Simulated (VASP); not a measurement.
# Gap of HfO2, level by level, part 5 of 6

How does the gap of HfO2 depend on the functional? The start is a cell from a database of measured crystal structures.

VASP 6.6.1, plane waves and PAW; the level of theory is named at each step.

So far, least gap on mesh and path (eV): step 2 (bands, level LDA, k 3×3×3) 3.93; step 5 (bands, level r2SCAN, k 3×3×3) 4.62; step 6 (bands, level TB-mBJ, k 3×3×3) 5.74; step 7 (bands, level AM05, k 3×3×3) 4.04; step 8 (bands, level BLYP, k 3×3×3) 4.16.

### 10. Bands with HSE06, k 3×3×3

This step: HSE06; plane waves and PAW (Hf_pv, O) (VASP 6.6.1).

HSE06 mixes in a quarter of exact exchange at short range, at far higher cost; in semiconductors this cures much of the gap error, while metals seldom gain.

File INCAR:

```
SYSTEM = HfO2
PREC = Accurate
ENCUT = 520
EDIFF = 1E-06
NELM = 100
ISMEAR = 0
SIGMA = 0.02
LREAL = .FALSE.
ALGO = Normal
LHFCALC = .TRUE.
AEXX = 0.25
GGA = PE
HFSCREEN = 0.2
LASPH = .TRUE.
NBANDS = 56
PRECFOCK = Fast
LORBIT = 11
LWAVE = .FALSE.
LCHARG = .FALSE.
KPAR = 2
```

File POSCAR:

```
HfO2
1.0
    5.1180000000      0.0000000000      0.0000000000
    0.0000000000      5.1857000000      0.0000000000
   -0.8586630598      0.0000000000      5.2138671406
Hf O
4 8
Direct
    0.2755000000      0.0397000000      0.2080000000
    0.7245000000      0.5397000000      0.2920000000
    0.7245000000      0.9603000000      0.7920000000
    0.2755000000      0.4603000000      0.7080000000
    0.4487000000      0.7581000000      0.4801000000
    0.5513000000      0.2581000000      0.0199000000
    0.5513000000      0.2419000000      0.5199000000
    0.4487000000      0.7419000000      0.9801000000
    0.0742000000      0.3316000000      0.3467000000
    0.9258000000      0.8316000000      0.1533000000
    0.9258000000      0.6684000000      0.6533000000
    0.0742000000      0.1684000000      0.8467000000
```

File KPOINTS:

```
Automatic mesh
0
Gamma
3 3 3
0 0 0
```

File KPOINTS_OPT:

```
Line mode
6
Line-mode
Reciprocal
  0.00000000   0.00000000   0.00000000 GAMMA
  0.00000000   0.00000000   0.50000000 Y

  0.00000000   0.00000000   0.50000000 Y
 -0.43273102   0.00000000   0.57260065 H

 -0.43273102   0.00000000   0.57260065 H
 -0.50000000   0.00000000   0.50000000 C

 -0.50000000   0.00000000   0.50000000 C
 -0.50000000   0.50000000   0.50000000 E

 -0.50000000   0.50000000   0.50000000 E
 -0.56726898   0.50000000   0.42739935 M1

 -0.56726898   0.50000000   0.42739935 M1
 -0.50000000   0.50000000   0.00000000 A

 -0.50000000   0.50000000   0.00000000 A
 -0.50000000   0.00000000   0.00000000 X

 -0.50000000   0.00000000   0.00000000 X
 -0.56726898   0.00000000   0.42739935 H1

 -0.43273102   0.50000000   0.57260065 M
  0.00000000   0.50000000   0.50000000 D

  0.00000000   0.50000000   0.50000000 D
  0.00000000   0.50000000   0.00000000 Z

  0.00000000   0.00000000   0.50000000 Y
  0.00000000   0.50000000   0.50000000 D
```

Potentials, in the order of the species: Hf_pv and O (PBE family, release 64).

The run starts from files that an earlier step left in the folder.

On the command line:

```console
$ mpirun -np 8 vasp_std
```

Output:

```text
[banner, memory and clock lines left out]
running    8 mpi-ranks, on    1 nodes
[...]
|                                                                             |
|           W    W    AA    RRRRR   N    N  II  N    N   GGGG   !!!           |
|           W    W   A  A   R    R  NN   N  II  NN   N  G    G  !!!           |
|           W    W  A    A  R    R  N N  N  II  N N  N  G       !!!           |
|           W WW W  AAAAAA  RRRRR   N  N N  II  N  N N  G  GGG   !            |
|           WW  WW  A    A  R   R   N   NN  II  N   NN  G    G                |
|           W    W  A    A  R    R  N    N  II  N    N   GGGG   !!!           |
|                                                                             |
|     For optimal performance we recommend to set                             |
|       NCORE = 2 up to number-of-cores-per-socket                            |
|     NCORE specifies how many cores store one orbital (NPAR=cpu/NCORE).      |
|     This setting can greatly improve the performance of VASP for DFT.       |
[...]
DAV:   9    -0.146305653267E+03    0.49649E-06   -0.39198E-06  1160   0.106E-02
   1 F= -.14630565E+03 E0= -.14630565E+03  d E =-.628119E-14
 Start KPOINTS_OPT (optional k-point list driver)
k-point batch [1-10\66]
       N       E                     dE             ncg
DAV:   1    -0.204744779934E+04   -0.13684E+05     1120
DAV:   2    -0.908803434824E+04   -0.70406E+04     1296
DAV:   3    -0.980988826813E+04   -0.72185E+03     1248
DAV:   4    -0.983952432455E+04   -0.29636E+02     1368
[...]
DAV:   8    -0.984034393272E+04   -0.30817E-04     1072
DAV:   9    -0.984034393436E+04   -0.16380E-05      952
DAV:  10    -0.984034393447E+04   -0.11441E-06      896
[...]
k-point batch [61-66\66]
       N       E                     dE             ncg
DAV:   1     0.608698067020E+04   -0.12605E+05      672
DAV:   2     0.179775683850E+04   -0.42892E+04      792
DAV:   3     0.136939973142E+04   -0.42836E+03      752
DAV:   4     0.135320305146E+04   -0.16197E+02      824
DAV:   5     0.135279074512E+04   -0.41231E+00      800
DAV:   6     0.135278102182E+04   -0.97233E-02      784
DAV:   7     0.135278071031E+04   -0.31151E-03      776
DAV:   8     0.135278069759E+04   -0.12720E-04      624
DAV:   9     0.135278069691E+04   -0.67994E-06      568
```

Run time: 85 min. Hardware: 8 MPI ranks of Intel Xeon Platinum 8259CL at 2.50GHz (Skylake/Cascade Lake), shared host; peak memory 3.1 GiB; 9.6 h of CPU time.

Parts of OUTCAR (step 10):

```text
 POSITION                                       TOTAL-FORCE (eV/Angst)
 -----------------------------------------------------------------------------------
      1.23141      0.20587      1.08448         0.013579      0.053919     -0.077496
      3.45726      2.79872      1.52245        -0.013579      0.053919      0.077496
      3.02793      4.97983      4.12938        -0.013579     -0.053919      0.077496
      0.80208      2.38698      3.69142         0.013579     -0.053919     -0.077496
      1.88420      3.93128      2.50318         0.009897     -0.039510     -0.094972
      2.80447      1.33843      0.10376        -0.009897     -0.039510      0.094972
      2.37513      1.25442      2.71069        -0.009897      0.039510      0.094972
      1.45487      3.84727      5.11011         0.009897      0.039510     -0.094972
      0.08206      1.71958      1.80765        -0.360400      0.192510     -0.011859
      4.60661      4.31243      0.79929         0.360400      0.192510      0.011859
      4.17728      3.46612      3.40622         0.360400     -0.192510      0.011859
     -0.34727      0.87327      4.41458        -0.360400     -0.192510     -0.011859
 -----------------------------------------------------------------------------------
    total drift:                               -0.000000      0.000000     -0.000001

  FREE ENERGIE OF THE ION-ELECTRON SYSTEM (eV)
  ---------------------------------------------------
  free  energy   TOTEN  =      -146.3056532673 eV

  energy  without entropy=     -146.3056532673  energy(sigma->0) =     -146.30565327

[... 1 part as in an earlier step ...]

[... 2 further parts left out ...]
[key lines of the parts left out:]
E-fermi :   2.0779
```

The electronic bands at the labelled points (eV, zero at the valence-band top; v1 is the highest filled band, c1 the lowest empty one):

```tsv
point	v4	v3	v2	v1	c1	c2	c3	c4
Γ	-0.57	-0.56	-0.19	0.00	6.14	6.77	6.94	7.21
0.60 of the way	-0.79	-0.66	-0.46	-0.31	6.27	6.57	6.78	7.17
Y	-0.90	-0.90	-0.52	-0.52	6.42	6.42	6.91	6.91
0.40 of the way	-0.98	-0.85	-0.57	-0.40	6.18	6.44	6.81	7.03
H	-1.15	-0.79	-0.70	-0.38	5.94	6.16	7.12	7.24
0.40 of the way	-1.13	-0.88	-0.65	-0.44	5.97	6.11	7.17	7.25
C	-1.04	-1.04	-0.54	-0.54	6.03	6.03	7.22	7.22
0.40 of the way	-0.94	-0.94	-0.62	-0.62	6.05	6.05	7.12	7.12
E	-1.10	-1.10	-0.80	-0.80	6.21	6.21	6.95	6.95
0.40 of the way	-1.10	-1.10	-0.79	-0.79	6.21	6.21	6.95	6.95
M1	-1.10	-1.10	-0.76	-0.76	6.23	6.23	6.98	6.98
0.40 of the way	-1.14	-1.14	-0.74	-0.74	6.32	6.32	6.96	6.96
A	-0.97	-0.97	-0.63	-0.63	6.42	6.42	6.94	6.94
0.40 of the way	-1.06	-0.74	-0.68	-0.44	6.12	6.37	6.91	7.19
X	-0.76	-0.59	-0.52	-0.09	5.69	6.82	6.89	6.95
0.60 of the way	-1.01	-0.89	-0.60	-0.11	5.79	6.43	6.99	7.12
H1	-1.15	-0.79	-0.70	-0.38	5.94	6.16	7.12	7.24
jump to M	-1.10	-1.10	-0.76	-0.76	6.23	6.23	6.98	6.98
0.40 of the way	-1.05	-1.05	-0.68	-0.68	6.31	6.31	7.09	7.09
D	-0.98	-0.98	-0.68	-0.68	6.63	6.63	6.79	6.79
0.40 of the way	-0.85	-0.85	-0.60	-0.60	6.68	6.68	6.92	6.92
Z	-0.85	-0.85	-0.47	-0.47	6.74	6.74	7.27	7.27
jump to Y	-0.90	-0.90	-0.52	-0.52	6.42	6.42	6.91	6.91
0.40 of the way	-0.86	-0.86	-0.61	-0.61	6.46	6.46	6.99	6.99
D	-0.98	-0.98	-0.68	-0.68	6.63	6.63	6.79	6.79
```

Of the projections kept (Hf, O), the largest for each band there, as a share of the weight inside these atoms' spheres; weight between the spheres isn't counted:

```tsv
point	v4	v3	v2	v1	c1	c2	c3	c4
Γ	O 0.92	O 0.88	O 0.92	O 1.00	Hf 0.95	Hf 0.98	Hf 0.86	Hf 0.91
Y	O 0.84	O 0.84	O 0.93	O 0.93	Hf 0.86	Hf 0.86	Hf 0.95	Hf 0.95
H	O 0.86	O 0.94	O 0.87	O 0.94	Hf 0.89	Hf 0.90	Hf 0.87	Hf 0.86
C	O 0.88	O 0.88	O 0.92	O 0.92	Hf 0.90	Hf 0.90	Hf 0.85	Hf 0.85
E	O 0.84	O 0.84	O 0.87	O 0.87	Hf 0.88	Hf 0.88	Hf 0.93	Hf 0.93
M1	O 0.84	O 0.84	O 0.88	O 0.88	Hf 0.87	Hf 0.87	Hf 0.93	Hf 0.93
```

The gap is 5.69 eV, indirect, from Γ to X. Against LDA that is +1.76 eV; this run took 38 times the core time, on fewer points of the path.

### 11. Bands with PBE + SOC

This step: PBE, spin-orbit coupling; plane waves and PAW (Hf_pv, O) (VASP 6.6.1).

Spin-orbit coupling needs spinors and the noncollinear program, where each band holds one electron.

File INCAR:

```
SYSTEM = HfO2
PREC = Accurate
ENCUT = 520
EDIFF = 1E-06
NELM = 100
ISMEAR = 0
SIGMA = 0.02
LREAL = .FALSE.
ALGO = Normal
GGA = PE
LNONCOLLINEAR = .TRUE.
MAGMOM = 0 0 0 0 0 0 0 0 0 0 0 0 0 0 0 0 0 0 0 0 0 0 0 0 0 0 0 0 0 0 0 0 0 0 0 0
NBANDS = 112
GGA_COMPAT = .FALSE.
LASPH = .TRUE.
LSORBIT = .TRUE.
LMAXMIX = 4
LORBIT = 11
LWAVE = .FALSE.
LCHARG = .FALSE.
KPAR = 8
```

POSCAR is that of step 10.

File KPOINTS:

```
Automatic mesh
0
Gamma
4 4 4
0 0 0
```

KPOINTS_OPT: that of step 10 with these lines changed.

```diff
@@ -1,3 +1,3 @@
 Line mode
-6
+12
 Line-mode
```

On the command line:

```console
$ mpirun -np 8 vasp_ncl
```

Output:

```text
[banner, memory and clock lines left out]
running    8 mpi-ranks, on    1 nodes
[...]
[... a notice as in an earlier step ...]

 LDA part: xc-table for (Slater+PW92), standard interpolation
 POSCAR, INCAR and KPOINTS ok, starting setup
[...]
entering main loop
       N       E                     dE             d eps       ncg     rms          rms(c)
DAV:   1     0.596267156756E+03    0.59627E+03   -0.49656E+04  6720   0.157E+03
DAV:   2    -0.101077591487E+03   -0.69734E+03   -0.66592E+03  8112   0.420E+02
DAV:   3    -0.145615437883E+03   -0.44538E+02   -0.44243E+02  8024   0.962E+01
DAV:   4    -0.146370471652E+03   -0.75503E+00   -0.75269E+00  8040   0.132E+01
[...]
DAV:  14    -0.124527831235E+03   -0.39925E-04   -0.38843E-05  7696   0.294E-02    0.375E-02
DAV:  15    -0.124527833481E+03   -0.22462E-05   -0.36780E-06  7232   0.104E-02    0.586E-03
DAV:  16    -0.124527834061E+03   -0.57928E-06   -0.15887E-06  5992   0.595E-03
   1 F= -.12452783E+03 E0= -.12452783E+03  d E =-.202322E-12  mag=     0.0000     0.0000    -0.0000
 Start KPOINTS_OPT (optional k-point list driver)
k-point batch [1-30\132]
       N       E                     dE             ncg
DAV:   1    -0.368161919682E+04   -0.43968E+05     6720
DAV:   2    -0.231040619304E+05   -0.19422E+05     7864
DAV:   3    -0.245504753488E+05   -0.14464E+04     8200
DAV:   4    -0.245844896539E+05   -0.34014E+02     8088
[...]
DAV:   8    -0.245856195953E+05   -0.49313E-04     7424
DAV:   9    -0.245856195979E+05   -0.26235E-05     5648
DAV:  10    -0.245856195981E+05   -0.18441E-06     5184
[...]
k-point batch [121-132\132]
       N       E                     dE             ncg
DAV:   1     0.335665723002E+05   -0.22872E+05     2688
DAV:   2     0.257370041924E+05   -0.78296E+04     3144
DAV:   3     0.251465338809E+05   -0.59047E+03     3264
DAV:   4     0.251329036915E+05   -0.13630E+02     3240
[...]
DAV:   8     0.251324610682E+05   -0.25807E-04     2856
DAV:   9     0.251324610667E+05   -0.15449E-05     2296
DAV:  10     0.251324610666E+05   -0.95526E-07     2040
```

Wall time 11 min (8 MPI ranks); peak memory 11 GiB; 1.5 h of CPU time.

From OUTCAR (step 11):

```text
  Total        2.4082367      1.8073453      2.9674573      0.0000000      0.0000000      0.2333718
  in kB       27.8831684     20.9258967     34.3579644      0.0000000      0.0000000      2.7020368
  external PRESSURE =      27.7223432 kB  Pullay stress =       0.0000000 kB

 POSITION                                       TOTAL-FORCE (eV/Angst)
 -----------------------------------------------------------------------------------
      1.23141      0.20587      1.08448         0.159616      0.022252      0.042458
      3.45726      2.79872      1.52245        -0.159616      0.022252     -0.042458
      3.02793      4.97983      4.12938        -0.159616     -0.022252     -0.042458
      0.80208      2.38698      3.69142         0.159616     -0.022252      0.042458
      1.88420      3.93128      2.50318        -0.112162     -0.030467     -0.082825
      2.80447      1.33843      0.10376         0.112162     -0.030467      0.082825
      2.37513      1.25442      2.71069         0.112162      0.030467      0.082825
      1.45487      3.84727      5.11011        -0.112162      0.030467     -0.082825
      0.08206      1.71958      1.80765        -0.404941      0.181088     -0.120243
      4.60661      4.31243      0.79929         0.404941      0.181088      0.120243
      4.17728      3.46612      3.40622         0.404941     -0.181088      0.120243
     -0.34727      0.87327      4.41458        -0.404941     -0.181088     -0.120243
 -----------------------------------------------------------------------------------
    total drift:                                0.000000     -0.000000      0.000000

  FREE ENERGIE OF THE ION-ELECTRON SYSTEM (eV)
  ---------------------------------------------------
[...]
1        0.000  -0.000   0.000   0.000
    2       -0.000   0.000  -0.000  -0.000
    3        0.000  -0.000   0.000   0.000
    4       -0.000   0.000  -0.000  -0.000
    5       -0.000  -0.000   0.000  -0.000
    6        0.000   0.000   0.000   0.000
    7       -0.000  -0.000   0.000  -0.000
    8        0.000   0.000   0.000   0.000
    9       -0.000  -0.000   0.000  -0.000
   10        0.000   0.000   0.000   0.000
   11       -0.000  -0.000   0.000  -0.000
   12        0.000   0.000   0.000   0.000
--------------------------------------------------
tot         -0.000   0.000   0.000   0.000

 magnetization (y)
# of ion       s       p       d       tot
------------------------------------------
    1       -0.000  -0.000  -0.000  -0.000
    2       -0.000  -0.000  -0.000  -0.000
    3       -0.000  -0.000  -0.000  -0.000
    4       -0.000  -0.000  -0.000  -0.000
    5        0.000   0.000   0.000   0.000
    6        0.000   0.000   0.000   0.000
    7        0.000   0.000   0.000   0.000
    8        0.000   0.000   0.000   0.000
    9        0.000   0.000   0.000   0.000
   10        0.000   0.000   0.000   0.000
   11        0.000   0.000   0.000   0.000
   12        0.000   0.000   0.000   0.000
--------------------------------------------------
tot         -0.000   0.000  -0.000   0.000

 magnetization (z)
# of ion       s       p       d       tot
------------------------------------------
    1       -0.000   0.000   0.000   0.000
    2        0.000  -0.000  -0.000  -0.000
    3       -0.000   0.000   0.000   0.000
    4        0.000  -0.000  -0.000  -0.000
    5        0.000   0.000   0.000   0.000
    6       -0.000  -0.000   0.000  -0.000
    7        0.000   0.000   0.000   0.000
    8       -0.000  -0.000   0.000  -0.000
    9       -0.000  -0.000   0.000  -0.000
   10        0.000   0.000   0.000   0.000
   11       -0.000  -0.000   0.000  -0.000
   12        0.000   0.000   0.000   0.000
--------------------------------------------------
tot          0.000  -0.000   0.000  -0.000

[... 1 part as in an earlier step ...]

[... 2 further parts left out ...]
[key lines of the parts left out:]
E-fermi :   3.1671
```

At this level the cell is under a pressure of 2.8 GPa, so at these settings it is away from equilibrium.

Electronic bands along the path, in eV, zero at the valence-band top; v1 is the highest filled band, c1 the lowest empty one:

```tsv
point	v4	v3	v2	v1	c1	c2	c3	c4
Γ	-0.15	-0.15	0.00	0.00	4.52	4.52	5.06	5.06
0.55 of the way	-0.36	-0.36	-0.26	-0.26	4.62	4.62	4.92	4.92
Y	-0.48	-0.48	-0.48	-0.48	4.76	4.76	4.76	4.76
0.45 of the way	-0.51	-0.51	-0.35	-0.35	4.50	4.50	4.75	4.75
H	-0.62	-0.62	-0.34	-0.34	4.31	4.31	4.51	4.51
0.45 of the way	-0.58	-0.58	-0.41	-0.41	4.35	4.35	4.46	4.46
C	-0.49	-0.49	-0.49	-0.49	4.40	4.40	4.40	4.40
0.45 of the way	-0.61	-0.61	-0.59	-0.59	4.40	4.40	4.44	4.44
E	-0.75	-0.75	-0.68	-0.68	4.55	4.55	4.59	4.59
0.45 of the way	-0.74	-0.74	-0.67	-0.67	4.56	4.56	4.59	4.59
M1	-0.72	-0.72	-0.66	-0.66	4.57	4.57	4.61	4.61
0.45 of the way	-0.69	-0.69	-0.66	-0.66	4.69	4.69	4.72	4.72
A	-0.57	-0.57	-0.57	-0.57	4.79	4.79	4.79	4.79
0.45 of the way	-0.62	-0.62	-0.38	-0.38	4.44	4.44	4.74	4.74
X	-0.47	-0.47	-0.09	-0.09	4.09	4.09	5.11	5.11
0.45 of the way	-0.51	-0.51	-0.05	-0.05	4.14	4.14	4.88	4.88
H1	-0.62	-0.62	-0.34	-0.34	4.31	4.31	4.51	4.51
jump to M	-0.72	-0.72	-0.66	-0.66	4.57	4.57	4.61	4.61
0.45 of the way	-0.64	-0.64	-0.59	-0.59	4.67	4.67	4.68	4.68
D	-0.63	-0.63	-0.58	-0.58	4.92	4.92	4.97	4.97
0.45 of the way	-0.54	-0.54	-0.50	-0.50	5.00	5.00	5.03	5.03
Z	-0.41	-0.41	-0.41	-0.41	5.06	5.06	5.06	5.06
jump to Y	-0.48	-0.48	-0.48	-0.48	4.76	4.76	4.76	4.76
0.45 of the way	-0.57	-0.57	-0.56	-0.56	4.78	4.78	4.84	4.84
D	-0.63	-0.63	-0.58	-0.58	4.92	4.92	4.97	4.97
```

Of the projections kept (Hf, O), the largest for each band there, as a share of the weight inside these atoms' spheres; weight between the spheres isn't counted:

```tsv
point	v4	v3	v2	v1	c1	c2	c3	c4
Γ	O 0.92	O 0.92	O 1.00	O 1.00	Hf 0.94	Hf 0.94	Hf 0.98	Hf 0.98
Y	O 0.93	O 0.93	O 0.93	O 0.93	Hf 0.85	Hf 0.85	Hf 0.85	Hf 0.85
H	O 0.86	O 0.86	O 0.93	O 0.93	Hf 0.88	Hf 0.88	Hf 0.89	Hf 0.89
C	O 0.91	O 0.91	O 0.91	O 0.91	Hf 0.88	Hf 0.88	Hf 0.88	Hf 0.88
E	O 0.87	O 0.87	O 0.87	O 0.87	Hf 0.85	Hf 0.85	Hf 0.86	Hf 0.86
M1	O 0.87	O 0.87	O 0.88	O 0.88	Hf 0.85	Hf 0.85	Hf 0.86	Hf 0.86
```

The gap is 4.09 eV, indirect, from Γ to X. Against PBE that is -0.02 eV, on another mesh; this run took 5.4 times the core time.

(Continued in part 6 of 6.)

[Lines on the potential files, build, host, timing and source positions are cut from VASP's logs without a mark.]

[Logs are printed without paths, hosts, clocks, repeated set-up lines and the standing remarks that a program may print on its own settings, such as how far it seeks lower states.]

[Hosts, paths, dates, database ids (printed as entryN), source tags and the programs' standing remarks are cut or masked in the printed files.]

[A measured line is paired with the nearest computed mode of its activity, which favours agreement.]

[In band tables of VASP the shares of atoms and orbitals are scaled to a sum of 1 inside the atoms' spheres.]
